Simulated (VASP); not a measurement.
# Ba (Pm-3m) in VASP: notebook

The runs below take Ba through single point, relaxation of cell and atoms, with LDA.

All numbers are computed with VASP 6.6.1; they aren't measurements. Logs are shortened: lines on timing, memory, paths and dates and some standing lists are left out, and cuts for length are marked.

### Step 1. The cell of the first run

The structure is cubic, space group Pm-3m (No. 221). The conventional cell has a = 3.717 Å, b = 3.717 Å, c = 3.717 Å, α = 90.00°, β = 90.00°, γ = 90.00°. Ba (site symmetry m-3m) has 6 Ba at 3.72 Å within 4.9 Å.

### Step 2. Single point, LDA

The input, INCAR:

```
  ALGO = Normal
  EDIFF = 1E-6
  ENCUT = 520
  GGA = CA
  ISIF = 2
  ISMEAR = 1
  LASPH = T
  LCHARG = F
  LREAL = F
  LWAVE = F
  NBANDS = 11
  NELM = 100
  PREC = Accurate
  SIGMA = 0.15
```

The input, KPOINTS:

```
k-points
0
Gamma
  10 10 10
```

The input, POSCAR:

```
Ba
1.0
    3.7165037830      0.0000000000      0.0000000000
    0.0000000000      3.7165037830      0.0000000000
    0.0000000000      0.0000000000      3.7165064828
Ba
1
Direct
    0.5000000000      0.5000000000      0.5000000000
```

Potentials or basis: VASP PAW LDA potentials, release 64 (Ba_sv).

Started as:

```
> cat potpaw_LDA.64/Ba_sv/POTCAR > POTCAR
> mpirun -np 1 vasp_std > vasp.out
```

OUTCAR:

```text
EDIFF = 1E-6
   ENCUT = 520
   GGA = CA
   ISIF = 2
   ISMEAR = 1
   LASPH = T
   LREAL = F
   NELM = 100
   PREC = Accurate

 ion  position               nearest neighbor table
   1  0.500  0.500  0.500-

  LATTYP: Found a simple cubic cell.
 ALAT       =     3.7165037830

  Lattice vectors:

 A1 = (   3.7165037830,   0.0000000000,   0.0000000000)
 A2 = (   0.0000000000,   3.7165037830,   0.0000000000)
 A3 = (   0.0000000000,   0.0000000000,   3.7165064828)

Analysis of symmetry for initial positions (statically):
=====================================================================
 Subroutine PRICEL returns:
 Original cell was already a primitive cell.

 Routine SETGRP: Setting up the symmetry group for a
 simple cubic supercell.

 Subroutine GETGRP returns: Found 48 space group operations
 (whereof 48 operations were pure point group operations)
 out of a pool of 48 trial point group operations.

The static configuration has the point symmetry O_h .

Analysis of symmetry for dynamics (positions and initial velocities):
=====================================================================
 Subroutine PRICEL returns:
 Original cell was already a primitive cell.

 Routine SETGRP: Setting up the symmetry group for a
 simple cubic supercell.

 Subroutine GETGRP returns: Found 48 space group operations
 (whereof 48 operations were pure point group operations)
 out of a pool of 48 trial point group operations.

The dynamic configuration has the point symmetry O_h .

 Subroutine INISYM returns: Found 48 space group operations
 (whereof 48 operations are pure point group operations),
 and found     1 'primitive' translations

----------------------------------------------------------------------------------------

                                     Primitive cell

  volume of cell :      51.3339

  direct lattice vectors                    reciprocal lattice vectors
     3.716503783  0.000000000  0.000000000     0.269070088  0.000000000  0.000000000
     0.000000000  3.716503783  0.000000000     0.000000000  0.269070088  0.000000000
     0.000000000  0.000000000  3.716506483     0.000000000  0.000000000  0.269069893

  length of vectors
     3.716503783  3.716503783  3.716506483     0.269070088  0.269070088  0.269069893

  position of ions in fractional coordinates (direct lattice)
     0.500000000  0.500000000  0.500000000

  ion indices of the primitive-cell ions
   primitive index   ion index
                 1           1

----------------------------------------------------------------------------------------

 KPOINTS: k-points

Automatic generation of k-mesh.
 Grid dimensions read from file:
 generate k-points for:   10   10   10

 Generating k-lattice:

  Cartesian coordinates                     Fractional coordinates (reciprocal lattice)
     0.026907009  0.000000000  0.000000000     0.100000000  0.000000000  0.000000000
     0.000000000  0.026907009  0.000000000     0.000000000  0.100000000  0.000000000
     0.000000000  0.000000000  0.026906989     0.000000000  0.000000000  0.100000000

  Length of vectors
     0.026907009  0.026907009  0.026906989

  Shift w.r.t. Gamma in fractional coordinates (k-lattice)
     0.000000000  0.000000000  0.000000000

 Subroutine IBZKPT returns following result:
 ===========================================

 Found     56 irreducible k-points:

 Following reciprocal coordinates:
            Coordinates               Weight
  0.000000  0.000000  0.000000      1.000000
  0.100000  0.000000  0.000000      6.000000
  0.200000  0.000000  0.000000      6.000000
  0.300000  0.000000  0.000000      6.000000
  0.400000  0.000000  0.000000      6.000000
  0.500000  0.000000  0.000000      3.000000
[... 16 lines left out ...]
  0.200000  0.100000  0.100000     24.000000
  0.300000  0.100000  0.100000     24.000000
 [... further k-points ...]
   k-points           NKPTS =     56   k-points in BZ     NKDIM =     56   number of bands    NBANDS=     11
   number of dos      NEDOS =    301   number of ions     NIONS =      1
   total plane-waves  NPLWV =  21952
   dimension x,y,z NGX =    28 NGY =   28 NGZ =   28
   dimension x,y,z NGXF=    56 NGYF=   56 NGZF=   56
   ions per type =               1
   NGX,Y,Z   is equivalent  to a cutoff of  12.52, 12.52, 12.52 a.u.
   NGXF,Y,Z  is equivalent  to a cutoff of  25.05, 25.05, 25.05 a.u.
 SYSTEM =  unknown system
   PREC   = accura    normal or accurate (medium, high low for compatibility)
   ISTART =      0    job   : 0-new  1-cont  2-samecut
   ICHARG =      2    charge: 1-file 2-atom 10-const
   ISPIN  =      1    spin polarized calculation?
   LNONCOLLINEAR =      F non collinear calculations
   LSORBIT =      F    spin-orbit coupling
   LASPH  =      T    aspherical Exc in radial PAW
   ENCUT  =  520.0 eV  38.22 Ry    6.18 a.u.   6.91  6.91  6.91*2*pi/ulx,y,z
   NELM   =    100;   NELMIN=  2; NELMDL= -5     # of ELM steps
   EDIFF  = 0.1E-05   stopping-criterion for ELM
   LREAL  =      F    real-space projection
   EDIFFG = 0.1E-04   stopping-criterion for IOM
   NSW    =      0    number of steps for IOM
   IBRION =     -1    ionic relax: 0-MD 1-quasi-New 2-CG
   NFREE  =      0    steps in history (QN), initial steepest desc. (CG)
   ISIF   =      2    stress and relaxation
   ISYM   =      2    0-nonsym 1-usesym 2-fastsym
   POTIM  = 0.5000    time-step for ionic-motion
   TEBEG  =    0.0;   TEEND  =   0.0 temperature during run
   PSTRESS=    0.0 pullay stress
   NELECT =      10.0000    total number of electrons
   NUPDOWN=      -1.0000    fix difference up-down
   EMIN   =  10.00;   EMAX   =-10.00  energy-range for DOS
   EFERMI =   0.00;   METHOD = LEGACY
   ISMEAR =     1;   SIGMA  =   0.15  broadening in eV -4-tet -1-fermi 0-gaus
   EFERMI_NEDOS =   21; number of points for ismear=-14 and -15
   IALGO  =     38    algorithm
   IMIX   =      4    mixing-type and parameters
     AMIX     =   0.40;   BMIX     =  1.00
     AMIX_MAG =   1.60;   BMIX_MAG =  1.00
  volume/ion in A,a.u.               =      51.33       346.42
  Fermi-wavevector in a.u.,A,eV,Ry     =   0.949016  1.793380 12.253831  0.900631
  Thomas-Fermi vector in A             =   2.077259
   LORBIT       =      0    0 simple, 1 ext, 2 COOP (PROOUT), +10 PAW based schemes
   GGA     = CA    functional components
   LHFCALC =     F    Hartree Fock is set to
   AEXX    =    0.0000 exact exchange contribution
   IVDW    =     0    specifies the selected vdW correction
   LEPSILON=     F    determine dielectric tensor
   LRPA    =     F    only Hartree local field effects (RPA)
 non-spin polarized calculation
 Methfessel and Paxton  Order N= 1 SIGMA  =   0.15
  energy-cutoff  :      520.00
  volume of cell :       51.33
 maximum number of plane-waves:      1406
 NGX is ok and might be reduce to    28
   NGX = 13   NGY = 13   NGZ = 13

 number of electron      10.0000000 magnetization

 number of electron       9.9999999 magnetization

 Free energy of the ion-electron system (eV)
  ---------------------------------------------------
  ext. energy  EPLUGINS =         0.00000000
  ---------------------------------------------------
  free energy    TOTEN  =        -1.95840886 eV

  energy without entropy =       -1.95887116  energy(sigma->0) =       -1.95856296

 E-fermi :   2.0723     XC(G=0):  -8.2945

 val. band max:        2.0528797553   @ k =   0.5000   0.2000   0.2000
 cond. band min:       2.0932777052   @ k =   0.1000   0.1000   0.0000
 fundamental gap:      0.0403979500
 Fermi energy:         2.0722530722

 k-point     1 :       0.0000    0.0000    0.0000
  band No.  band energies     occupation
      1     -26.8192      2.00000
      2     -11.4415      2.00000
      3     -11.4415      2.00000
      4     -11.4415      2.00000
      5      -0.5127      2.00000
      6       1.8981      2.06954
      7       1.8981      2.06954
      8       7.9030      0.00000
      9       7.9030      0.00000
     10       7.9030      0.00000
     11      10.7852      0.00000

 k-point     2 :       0.1000    0.0000    0.0000
  band No.  band energies     occupation
      1     -26.8080      2.00000
      2     -11.5719      2.00000
      3     -11.4305      2.00000
      4     -11.4305      2.00000
      5      -0.3283      2.00000
      6       1.9530      1.97751
      7       2.1234      0.45860
      8       7.3962      0.00000
      9       7.3962      0.00000
     10       7.9339      0.00000
     11      10.0700      0.00000

 k-point     3 :       0.2000    0.0000    0.0000
  band No.  band energies     occupation
      1     -26.7784      2.00000
      2     -11.8938      2.00000
      3     -11.4015      2.00000
      4     -11.4015      2.00000
      5       0.1267      2.00000
      6       2.1048      0.64248
      7       2.7381     -0.00000
      8       6.4997      0.00000
      9       6.4997      0.00000
     10       8.0169      0.00000
     11       9.0019      0.00000

 k-point     4 :       0.3000    0.0000    0.0000
  band No.  band energies     occupation
      1     -26.7414      2.00000
      2     -12.2596      2.00000
      3     -11.3653      2.00000
      4     -11.3652      2.00000
      5       0.6887      2.00000
      6       2.3118     -0.04642
      7       3.3936     -0.00000
      8       5.7204      0.00000
      9       5.7204      0.00000
     10       8.1243      0.00000
     11       8.5496      0.00000

 k-point     5 :       0.4000    0.0000    0.0000
  band No.  band energies     occupation
      1     -26.7110      2.00000
      2     -12.5347      2.00000
      3     -11.3355      2.00000
      4     -11.3355      2.00000
      5       1.2286      2.00000
      6       2.4994     -0.00043
      7       3.5409     -0.00000
      8       5.2145      0.00000
      9       5.2145      0.00000
     10       8.2154      0.00000
     11       9.2822      0.00000
[... 211 lines left out ...]
 k-point    21 :       0.5000    0.5000    0.0000
  band No.  band energies     occupation
      1     -26.5833      2.00000
      2     -12.4493      2.00000
      3     -12.4493      2.00000
      4     -11.2140      2.00000
      5       0.7394      2.00000
      6       2.8904     -0.00000
      7       5.6595      0.00000
      8       5.6595      0.00000
      9       6.3593      0.00000
     10       6.3593      0.00000
     11       9.7780      0.00000

 k-point    22 :       0.1000    0.1000    0.1000
  band No.  band energies     occupation
      1     -26.7857      2.00000
      2     -11.5651      2.00000
      3     -11.5399      2.00000
      4     -11.5399      2.00000
      5       0.0436      2.00000
      6       2.3127     -0.04585
      7       2.3127     -0.04585
      8       6.6795      0.00000
      9       7.0391      0.00000
     10       7.0391      0.00000
     11      10.9769      0.00000

 k-point    23 :       0.2000    0.1000    0.1000
  band No.  band energies     occupation
      1     -26.7563      2.00000
      2     -11.8675      2.00000
      3     -11.5242      2.00000
      4     -11.5094      2.00000
      5       0.4952      2.00000
      6       2.4610     -0.00152
      7       2.9041     -0.00000
      8       5.9319      0.00000
      9       6.0799      0.00000
     10       7.0907      0.00000
     11       9.9967      0.00000

 k-point    24 :       0.3000    0.1000    0.1000
  band No.  band energies     occupation
      1     -26.7195      2.00000
      2     -12.2291      2.00000
      3     -11.4853      2.00000
      4     -11.4712      2.00000
      5       1.0447      2.00000
      6       2.6695     -0.00000
      7       3.3674     -0.00000
      8       5.2403      0.00000
      9       5.6050      0.00000
     10       7.2341      0.00000
     11       9.2960      0.00000

 [... further k-points ...]
[... 5 lines left out ...]
  --------------------------------------------------------------------------------------
  -------------------------------------------------------------------------------------
  Total        0.0840797      0.0840797      0.0840799      0.0000000      0.0000000      0.0000000
  in kB        2.6242059      2.6242059      2.6242098      0.0000000      0.0000000      0.0000000
  external PRESSURE =       2.6242072 kB  Pullay stress =       0.0000000 kB

 VOLUME and BASIS-vectors are now :
 -----------------------------------------------------------------------------
  energy-cutoff  :      520.00
  volume of cell :       51.33
      direct lattice vectors                 reciprocal lattice vectors
     3.716503783  0.000000000  0.000000000     0.269070088  0.000000000  0.000000000
     0.000000000  3.716503783  0.000000000     0.000000000  0.269070088  0.000000000
     0.000000000  0.000000000  3.716506483     0.000000000  0.000000000  0.269069893

 POSITION                                       TOTAL-FORCE (eV/Angst)
 -----------------------------------------------------------------------------------
      1.85825      1.85825      1.85825         0.000000      0.000000      0.000000
 -----------------------------------------------------------------------------------
    total drift:                                0.000000      0.000000      0.000000

  FREE ENERGIE OF THE ION-ELECTRON SYSTEM (eV)
  ---------------------------------------------------
  free  energy   TOTEN  =        -1.9584088560 eV

  energy  without entropy=       -1.9588711631  energy(sigma->0) =       -1.95856296
```

It took 15 s on 1 thread of Intel Xeon Platinum 8259CL at 2.50GHz (Skylake/Cascade Lake), shared host; peak memory 0.15 GiB.

What came out:

- Free energy: -1.9584 eV
- Pressure: 0.3 GPa
- Band gap on the k mesh: zero (band 5 reaches 2.16 eV, above the bottom of band 6 at 1.84 eV)

Caveat: spin-orbit coupling is left out, which moves the levels of the heavy elements.

### Step 3. Relaxation of cell and atoms, LDA

This run uses another cell than the first one, of 55.58 Å³/atom, 1.083 times its volume.

The input, INCAR:

```
SYSTEM = Ba
PREC = Accurate
ENCUT = 600
EDIFF = 1E-6
ISMEAR = 1
SIGMA = 0.15
LREAL = .False.
LASPH = .True.
NELM = 80
ALGO = Normal
ISIF = 3
LWAVE = .False.
LCHARG = .False.
IBRION = 2
NSW = 80
EDIFFG = -0.001
```

The input, KPOINTS:

```
regular mesh
0
Gamma
  10 10 10
  0 0 0
```

The input, POSCAR:

```
Ba
1.0
    3.8163539167      0.0000000000      0.0000000000
    0.0000000000      3.8163539167      0.0000000000
    0.0000000000      0.0000000000      3.8164200990
Ba
1
Direct
    0.5000000000      0.5000000000      0.5000000000
```

Potentials or basis: VASP PAW LDA potentials, release 64 (Ba_sv).

Started as:

```
> cat potpaw_LDA.64/Ba_sv/POTCAR > POTCAR
> mpirun -np 1 vasp_std > vasp.out
```

It took 3 min on 1 thread of Intel Xeon Platinum 8259CL at 2.50GHz (Skylake/Cascade Lake), shared host; peak memory 0.22 GiB.

The run converged. Its results:

```
Free energy                            : -1.9595 eV
Relaxed volume                         : 52.62 Å³/atom
Relaxed cell                           : a = 3.747 Å, b = 3.747 Å, c = 3.747 Å, α = 90.00°, β = 90.00°, γ = 90.00°
Space group after relaxing (to 0.05 Å) : Pm-3m (No. 221)
Energy gained by relaxing              : 5.1 meV/atom
Ionic steps                            : 9
Pressure after relaxing                : 0.0 GPa
Band gap on the k mesh                 : zero (band 5 reaches 2.07 eV, above the bottom of band 6 at 1.78 eV)
```

Step by step:
```csv
step,energy change (eV),largest force (eV/Å),pressure (GPa),volume (Å³)
1,0.0000,0.0000,-0.53,55.58
2,-0.0037,0.0000,-0.26,54.12
3,-0.0049,0.0000,-0.10,53.21
4,-0.0042,0.0000,0.25,51.40
5,-0.0051,0.0000,-0.03,52.67
6,-0.0051,0.0000,0.04,52.45
7,-0.0051,0.0000,0.01,52.56
8,-0.0051,0.0000,0.00,52.59
9,-0.0051,0.0000,0.00,52.62
```

Final structure:
```
Ba
1.0
     3.74719    0.00000    0.00000
     0.00000    3.74719    0.00000
     0.00000    0.00000    3.74720
Ba
1
Direct
  0.50000 0.50000 0.50000
```

Levels at points of the mesh, in eV from the Fermi level:
| k point | band 2 | band 3 | band 4 | band 5 | band 6 | band 7 | band 8 | band 9 |
| --- | --- | --- | --- | --- | --- | --- | --- | --- |
| (0.00, 0.00, 0.00) | -13.57 | -13.57 | -13.57 | -2.60 | -0.16 | -0.16 | 5.69 | 5.69 |
| (0.50, 0.00, 0.00) | -14.69 | -13.46 | -13.46 | -0.61 | 0.50 | 1.28 | 2.91 | 2.91 |
| (0.50, 0.50, 0.00) | -14.52 | -14.52 | -13.36 | -1.28 | 0.78 | 3.51 | 3.51 | 4.15 |
| (0.00, 0.00, 0.50) | -14.69 | -13.46 | -13.46 | -0.61 | 0.50 | 1.28 | 2.91 | 2.91 |
| (0.50, 0.00, 0.50) | -14.52 | -14.52 | -13.36 | -1.28 | 0.78 | 3.51 | 3.51 | 4.15 |
| (0.50, 0.50, 0.50) | -14.36 | -14.36 | -14.36 | -0.21 | -0.21 | -0.21 | 4.19 | 7.74 |

Caveat: spin-orbit coupling is left out, which moves the levels of the heavy elements.
